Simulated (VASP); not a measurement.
# Lattice vibrations of HfN

Aim: the phonon dispersion and thermal properties of HfN. The start is a cell from a database of measured crystal structures.

Program: VASP 6.6.1. Level of theory: PBEsol; plane waves and PAW (Hf_pv, N). Results are calculated unless marked as measured.

Most raw output is cut from this account.

The database entry behind the starting cell differs from later determinations by our own check (about 0.3 % short), so it need not match the best structure at ambient conditions.

## Step 1: Set-up

Symmetry: Fm-3m, No. 225, cubic system. Conventional cell: a = 4.512 Å, b = 4.512 Å, c = 4.512 Å, α = 90.00°, β = 90.00°, γ = 90.00°. Nearest to Hf lie 6 N at 2.26 Å. Nearest to N lie 6 Hf at 2.26 Å. Farther neighbours and most contacts between anions are not listed.

Structure file:

```cif
data_structure
_symmetry_space_group_name_H-M 'P 1'
_symmetry_Int_Tables_number 1
_cell_length_a 3.1905
_cell_length_b 3.1905
_cell_length_c 3.1905
_cell_angle_alpha 60.000
_cell_angle_beta 60.000
_cell_angle_gamma 60.000
_cell_volume 22.96
loop_
_atom_site_label
_atom_site_type_symbol
_atom_site_fract_x
_atom_site_fract_y
_atom_site_fract_z
_atom_site_occupancy
Hf1 Hf 0.00000 0.00000 0.00000 1
N2 N 0.50000 0.50000 0.50000 1
```

## Step 2: Relax the host

The later steps need the crystal at this functional's own lattice; a raised cutoff keeps the stress reliable while the cell changes.

The input, INCAR:

```
SYSTEM = HfN
PREC = Accurate
ENCUT = 520
EDIFF = 1E-06
NELM = 120
ISMEAR = 0
SIGMA = 0.05
LREAL = .FALSE.
ALGO = Normal
GGA = PS
NBANDS = 13
LORBIT = 11
LWAVE = .FALSE.
LCHARG = .FALSE.
KPAR = 4
IBRION = 2
NSW = 40
ISIF = 3
EDIFFG = -0.02
POTIM = 0.4
```

The input, POSCAR:

```
HfN
1.0
    0.0000000000      2.2560000000      2.2560000000
    2.2560000000      0.0000000000      2.2560000000
    2.2560000000      2.2560000000      0.0000000000
Hf N
1 1
Direct
    0.0000000000      0.0000000000      0.0000000000
    0.5000000000      0.5000000000      0.5000000000
```

The input, KPOINTS:

```
Automatic mesh
0
Gamma
7 7 7
0 0 0
```

The projector-augmented-wave data sets are Hf_pv and N (PBE family, release 64).

The run is started by

```
$ mpirun -np 4 vasp_std
```

Elapsed: 4.8 s, on 4 MPI ranks of AMD EPYC 7R43, shared host; peak memory 0.45 GiB; 17 s of CPU time.

This run has no spin polarisation. Its electron count is odd, so without a moment it is a metal by construction. The k-mesh is coarse for a metal. Harder data sets than Hf_pv exist (the GW ones), and pressures, volumes and forces can shift noticeably with them. The PAW data sets were made with PBE, which is usual practice but a small mismatch for other functionals. The run keeps the 48 symmetry operations of its start, so it cannot find a distortion of lower symmetry.

The steps of the relaxation:

```
step  energy less that of the first step (eV)  largest force (eV/Å)  pressure (GPa)  volume (Å³)
   1                                   0.0000                0.0000           -3.88        22.96
   2                                   0.0035                0.0000            5.67        22.23
   3                                  -0.0038                0.0000           -0.01        22.65
```

```
conventional cell, symmetrised  before  after  change
                         a (Å)   4.512  4.492  -0.5 %
                         b (Å)   4.512  4.492  -0.5 %
                         c (Å)   4.512  4.492  -0.5 %
              volume (Å³/atom)   11.48  11.33  -1.4 %
```

Final coordinates:

```
Hf N
1.0
     0.00000    2.24576    2.24576
     2.24576    0.00000    2.24576
     2.24576    2.24576    0.00000
Hf N
1 1
Direct
  0.00000 0.00000 0.00000
  0.50000 0.50000 0.50000
```

This step gave:

| Quantity | Value |
| --- | --- |
| electronic cycles | 25 |
| electrons | 15 |
| free energy (TOTEN) | -22.97 eV |
| energy at zero smearing | -22.97 eV |
| Fermi energy | 8.622 eV |
| pressure | -0.01052 GPa |
| metallic | yes |

The run ended after 3 ionic steps, 0.004 eV below its first step, once forces and stress met EDIFFG = -0.02.

## Step 3: Tight relaxation

Force constants are second derivatives, so residual forces and stress must first be far smaller than in an ordinary relaxation. Mesh or cutoff differ from the step before, as the input shows, which can move the cell too.

The input, INCAR:

```
SYSTEM = HfN
PREC = Accurate
ENCUT = 480
EDIFF = 1E-08
NELM = 120
ISMEAR = 1
SIGMA = 0.2
LREAL = .FALSE.
ALGO = Fast
GGA = PS
NBANDS = 13
LORBIT = 11
LWAVE = .FALSE.
LCHARG = .FALSE.
KPAR = 4
IBRION = 1
NSW = 30
ISIF = 3
EDIFFG = -0.002
POTIM = 0.4
```

The input, POSCAR:

```
HfN
1.0
    0.0000000000      2.2457578254      2.2457578254
    2.2457578254      0.0000000000      2.2457578254
    2.2457578254      2.2457578254      0.0000000000
Hf N
1 1
Direct
    0.0000000000      0.0000000000      0.0000000000
    0.5000000000      0.5000000000      0.5000000000
```

The input, KPOINTS:

```
Automatic mesh
0
Gamma
13 13 13
0 0 0
```

The run is started by

```
$ mpirun -np 4 vasp_std
```

It took 15 s on 4 MPI ranks; peak memory 0.49 GiB; 56 s of CPU time.

Little changed from the start: no atom moved by 0.005 Å and no cell edge by 0.1 %.

Numbers from this step:

```yaml
electronic_cycles: 32
free_energy_toten: -22.99 eV
energy_at_zero_smearing: -22.99 eV
fermi_energy: 8.419 eV
pressure: -0.004328 GPa
```

The run ended after 3 ionic steps, 0.000 eV below its first step, once forces and stress met EDIFFG = -0.002.

## Step 4: Force constants in the supercell

System of this step: HfN. The cell holds 54 atoms: 27 Hf and 27 N. Its edges and angles: a = 9.523 Å, b = 9.523 Å, c = 9.523 Å, α = 60.0°, β = 60.0°, γ = 60.0°. It derives from HfN.

Each independent atom is moved by 0.015 Å both ways; the forces give the force constants out to half the supercell.

The input, INCAR:

```
SYSTEM = HfN
PREC = Accurate
ENCUT = 480
EDIFF = 1E-07
NELM = 120
ISMEAR = 1
SIGMA = 0.2
LREAL = Auto
ALGO = Fast
GGA = PS
LWAVE = .FALSE.
LCHARG = .FALSE.
KPAR = 4
IBRION = 6
NSW = 1
NFREE = 2
POTIM = 0.015
ISIF = 0
ADDGRID = .TRUE.
```

The input, POSCAR:

```
HfN
1.0
    0.0000000000      6.7335629592      6.7335629592
    6.7335629592      0.0000000000      6.7335629592
    6.7335629592      6.7335629592      0.0000000000
Hf N
27 27
Direct
    0.0000000000      0.0000000000      0.0000000000
    0.0000000000      0.0000000000      0.3333333333
    0.0000000000      0.0000000000      0.6666666667
    0.0000000000      0.3333333333      0.0000000000
    0.0000000000      0.3333333333      0.3333333333
    0.0000000000      0.3333333333      0.6666666667
    0.0000000000      0.6666666667      0.0000000000
    0.0000000000      0.6666666667      0.3333333333
    0.0000000000      0.6666666667      0.6666666667
    0.3333333333      0.0000000000      0.0000000000
    0.3333333333      0.0000000000      0.3333333333
    0.3333333333      0.0000000000      0.6666666667
    0.3333333333      0.3333333333      0.0000000000
    0.3333333333      0.3333333333      0.3333333333
    0.3333333333      0.3333333333      0.6666666667
    0.3333333333      0.6666666667      0.0000000000
    0.3333333333      0.6666666667      0.3333333333
    0.3333333333      0.6666666667      0.6666666667
    0.6666666667      0.0000000000      0.0000000000
    0.6666666667      0.0000000000      0.3333333333
    0.6666666667      0.0000000000      0.6666666667
    0.6666666667      0.3333333333      0.0000000000
    0.6666666667      0.3333333333      0.3333333333
    0.6666666667      0.3333333333      0.6666666667
    0.6666666667      0.6666666667      0.0000000000
    0.6666666667      0.6666666667      0.3333333333
    0.6666666667      0.6666666667      0.6666666667
    0.1666666667      0.1666666667      0.1666666667
    0.1666666667      0.1666666667      0.5000000000
    0.1666666667      0.1666666667      0.8333333333
    0.1666666667      0.5000000000      0.1666666667
    0.1666666667      0.5000000000      0.5000000000
    0.1666666667      0.5000000000      0.8333333333
    0.1666666667      0.8333333333      0.1666666667
    0.1666666667      0.8333333333      0.5000000000
    0.1666666667      0.8333333333      0.8333333333
    0.5000000000      0.1666666667      0.1666666667
    0.5000000000      0.1666666667      0.5000000000
    0.5000000000      0.1666666667      0.8333333333
    0.5000000000      0.5000000000      0.1666666667
    0.5000000000      0.5000000000      0.5000000000
    0.5000000000      0.5000000000      0.8333333333
    0.5000000000      0.8333333333      0.1666666667
    0.5000000000      0.8333333333      0.5000000000
    0.5000000000      0.8333333333      0.8333333333
    0.8333333333      0.1666666667      0.1666666667
    0.8333333333      0.1666666667      0.5000000000
    0.8333333333      0.1666666667      0.8333333333
    0.8333333333      0.5000000000      0.1666666667
    0.8333333333      0.5000000000      0.5000000000
    0.8333333333      0.5000000000      0.8333333333
    0.8333333333      0.8333333333      0.1666666667
    0.8333333333      0.8333333333      0.5000000000
    0.8333333333      0.8333333333      0.8333333333
```

The input, KPOINTS:

```
Automatic mesh
0
Gamma
4 4 4
0 0 0
```

The run is started by

```
$ mpirun -np 4 vasp_std
```

Run time: 75 min. Hardware: 4 MPI ranks; peak memory 10 GiB.

The last energy, forces, stress and levels in OUTCAR belong to the last displaced cell, not to the cell of POSCAR.

Numbers from this step:

| Item | Value |
| --- | --- |
| electrons | 405 |
| lowest frequency | 3.01e-6 cm⁻¹ |
| highest frequency | 556.2 cm⁻¹ |
| dynamically stable | yes |
| zero point energy | 61.94 meV/atom |
| heat capacity 300 | 19.53 J/K/mol of atoms |
| entropy 300 | 21.64 J/K/mol of atoms |

No long-range dipole term. The phonon branches at the labelled points (cm⁻¹):

```
          point  branch 1  branch 2  branch 3  branch 4  branch 5  branch 6
              Γ         0         0         0       517       517       517
0.47 of the way       117       117       138       514       514       534
              X       131       131       152       480       510       510
0.47 of the way       136       140       157       485       507       528
              W       139       156       156       497       497       549
0.53 of the way       137       151       161       491       510       543
              K       134       150       162       490       521       535
0.53 of the way       107       129       157       513       531       544
              Γ         0         0         0       517       517       517
0.47 of the way        98        98       154       521       531       531
              L       126       126       190       537       556       556
0.47 of the way       130       139       180       522       539       551
              U       134       150       162       490       521       535
0.47 of the way       137       151       161       491       510       543
              W       139       156       156       497       497       549
0.47 of the way       133       145       173       515       524       552
              L       126       126       190       537       556       556
0.53 of the way       131       142       177       517       536       550
              K       134       150       162       490       521       535
      jump to U       134       150       162       490       521       535
0.47 of the way       133       139       156       483       513       518
              X       131       131       152       480       510       510
```

The phonon density of states has structure finer than the step of the table below, so its rows give means over 20 cm⁻¹, whole bins alone (the curve runs from -43.9 to 611 cm⁻¹). Peaks (cm⁻¹: height): 132.8: 0.0918, 159.0: 0.0557, 515.7: 0.0807, 551.7: 0.0530.

Phonon density of states against frequency; means over each step:

```
frequency (cm⁻¹)  phonon density of states (states/cm⁻¹/cell)
               0                                       3.9e-7
              20                                       1.0e-4
              40                                       4.7e-4
              60                                      0.00122
              80                                      0.00276
             100                                      0.00677
             120                                       0.0302
             140                                       0.0525
             160                                       0.0403
             180                                       0.0138
             200                                       2.0e-4
             220                                            0
             240                                            0
             260                                            0
             280                                            0
             300                                            0
             320                                            0
             340                                            0
             360                                            0
             380                                            0
             400                                            0
             420                                            0
             440                                            0
             460                                            0
             480                                      0.00278
             500                                       0.0236
             520                                       0.0613
             540                                       0.0478
             560                                       0.0156
             580                                            0
```

Table of heat capacity at constant volume by temperature:

temperature (K), heat capacity at constant volume (J/K/mol of atoms) and a bar:
```
        0        0.0 
       25        0.4 #
       75        7.1 #########
      100        9.3 ###########
      150       12.8 ################
      175       14.3 ##################
      200       15.7 ###################
      250       17.9 ######################
      275       18.8 #######################
      300       19.5 ########################
      350       20.7 ##########################
      375       21.1 ##########################
      425       21.9 ###########################
      450       22.2 ###########################
      475       22.4 ############################
      525       22.8 ############################
      550       23.0 ############################
      575       23.2 #############################
      625       23.4 #############################
      650       23.5 #############################
      700       23.7 #############################
      725       23.8 #############################
      750       23.9 #############################
      800       24.0 ##############################
      825       24.0 ##############################
      850       24.1 ##############################
      900       24.2 ##############################
      925       24.2 ##############################
      975       24.3 ##############################
     1000       24.3 ##############################
```

Vibrational entropy against temperature:

```
temperature (K)  vibrational entropy (J/K/mol of atoms)
              0                                       0
             25                                  0.0978
             50                                    1.33
             75                                    3.55
            100                                    5.92
            125                                    8.19
            150                                    10.4
            200                                    14.5
            225                                    16.4
            250                                    18.2
            275                                    20.0
            300                                    21.6
            325                                    23.2
            350                                    24.7
            375                                    26.2
            400                                    27.6
            425                                    28.9
            450                                    30.1
            475                                    31.3
            525                                    33.6
            550                                    34.7
            575                                    35.7
            600                                    36.7
            625                                    37.6
            650                                    38.6
            675                                    39.5
            700                                    40.3
            725                                    41.2
            750                                    42.0
            775                                    42.7
            800                                    43.5
            850                                    45.0
            875                                    45.7
            900                                    46.3
            925                                    47.0
            950                                    47.6
            975                                    48.3
           1000                                    48.9
```

## Step 5: Modes at the zone centre

System of this step: HfN. Symmetry: Fm-3m, No. 225, cubic system. The conventional cell has a = 4.489 Å, b = 4.489 Å, c = 4.489 Å, α = 90.00°, β = 90.00°, γ = 90.00°. Nearest to Hf lie 6 N at 2.24 Å. N has 6 Hf at 2.24 Å nearest. Farther neighbours and most contacts between anions are not listed.

INCAR, as its differences from that of step 4:

```diff
@@ -10,5 +10,5 @@
 GGA = PS
+NBANDS = 13
 LWAVE = .FALSE.
 LCHARG = .FALSE.
-KPAR = 4
 IBRION = 6
```

The input, POSCAR:

```
HfN
1.0
    0.0000000000      2.2445209864      2.2445209864
    2.2445209864      0.0000000000      2.2445209864
    2.2445209864      2.2445209864      0.0000000000
Hf N
1 1
Direct
    0.0000000000      0.0000000000      0.0000000000
    0.5000000000      0.5000000000      0.5000000000
```

The input, KPOINTS:

```
Automatic mesh
0
Gamma
9 9 9
0 0 0
```

The run is started by

```
$ mpirun -np 4 vasp_std
```

Elapsed: 30 s, on 4 MPI ranks; peak memory 0.57 GiB; 2 min of CPU time.

Numbers from this step:

```
electrons : 15
```

The modes at Γ (shares of kinetic energy by element, %):

```
mode  frequency (cm⁻¹)  symmetry  Hf %  N %
   1               0.0  acoustic    93    7
   2               0.0  acoustic    93    7
   3               0.0  acoustic    93    7
   4             504.1       T1u     7   93
   5             504.1       T1u     7   93
   6             504.1       T1u     7   93
```

Displacements in mode 6 (504.1 cm⁻¹), the largest set to 1:
```
Hf1  0.00  0.00 -0.08
N2   0.00  0.00  1.00
```

The highest mode in this list at Γ, 504.1 cm⁻¹, is mostly motion of N (93 % of the kinetic energy).

## Step 6: Modes at the zone centre, bad settings

INCAR, as its differences from that of step 5:

```diff
@@ -3,3 +3,3 @@
 ENCUT = 480
-EDIFF = 1E-07
+EDIFF = 0.001
 NELM = 120
```

POSCAR is that of step 5.

KPOINTS is that of step 5.

The run is started by

```
$ mpirun -np 4 vasp_std
```

The job ended after 17 s (4 MPI ranks; peak memory 0.57 GiB; 65 s of CPU time).

The fault in the input: loose electronic threshold. The run ended without an error.

## Step 7: What came out

```yaml
highest_frequency: 556 cm⁻¹
lowest_frequency: 3.0e-6 cm⁻¹
zero_point_energy: 61.9 meV/atom
heat_capacity_300: 19.5 J/K/mol of atoms
entropy_300: 21.6 J/K/mol of atoms
```

In words: The spectrum reaches 556 cm⁻¹, and its lowest point lies at 0 cm⁻¹. No mode is imaginary, so the structure is a local minimum as far as this supercell can tell. Frequencies between the wave vectors that fit the supercell are interpolated.

[Lines on the potential files, build, host, timing and source positions are cut from VASP's logs without a mark.]

[Logs are printed without paths, hosts, clocks, repeated set-up lines and the standing remarks that a program may print on its own settings, such as how far it seeks lower states.]

[Hosts, paths, dates, database ids (printed as entryN), source tags and the programs' standing remarks are cut or masked in the printed files.]

[Runs that stopped without an error message from VASP are left out.]
